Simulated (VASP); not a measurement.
Input of a VASP 6.6.1 run:

File INCAR:

```
SYSTEM = Ti2Ga3
PREC = Accurate
ENCUT = 520
EDIFF = 1E-5
ISMEAR = 0
SIGMA = 0.05
LREAL = .False.
LASPH = .True.
NELM = 80
ALGO = Normal
ISIF = 2
LWAVE = .False.
LCHARG = .False.
GGA = PE
KPAR = 2
```

KPOINTS

```
Automatic mesh
0
Gamma
  4 4 5
  0 0 0
```

File POSCAR:

```
Ti2Ga3
1.0
    6.2839999200      0.0000000000      0.0000000000
    0.0000000000      6.2839999200      0.0000000000
    0.0000000000      0.0000000000      4.0100002300
Ti Ga
4 6
Direct
    0.3089999900      0.1250000000      0.5000000000
    0.8750000000      0.3089999900      0.5000000000
    0.6910000100      0.8750000000      0.5000000000
    0.1250000000      0.6910000100      0.5000000000
    0.0000000000      0.0000000000      0.0000000000
    0.5000000000      0.5000000000      0.5000000000
    0.1860000000      0.3910000000      0.0000000000
    0.6090000000      0.1860000000      0.0000000000
    0.8140000000      0.6090000000      0.0000000000
    0.3910000000      0.8140000000      0.0000000000
```

Potentials or basis: VASP PAW PBE potentials, release 64 (Ti_sv, Ga_d).

Command:

```console
$ cat potpaw_PBE.64/Ti_sv/POTCAR potpaw_PBE.64/Ga_d/POTCAR > POTCAR
$ mpirun -np 2 vasp_std > vasp.out
```

Task: Predict the largest force.

Result: 0.254 eV/Å.

Task: Estimate the band gap on the k mesh.

Result: None (metal or under the smearing width).

Stress tensor (GPa, compression positive):
```
 0.39  0.00  0.00
 0.00  0.39  0.00
 0.00  0.00 -0.01
```

Timing: the PBE single point behind this (10 atoms in its input) took 94 s of wall time on 2 MPI ranks of Intel Xeon Platinum 8488C (Sapphire Rapids). The host was shared with other jobs, which can slow a run.
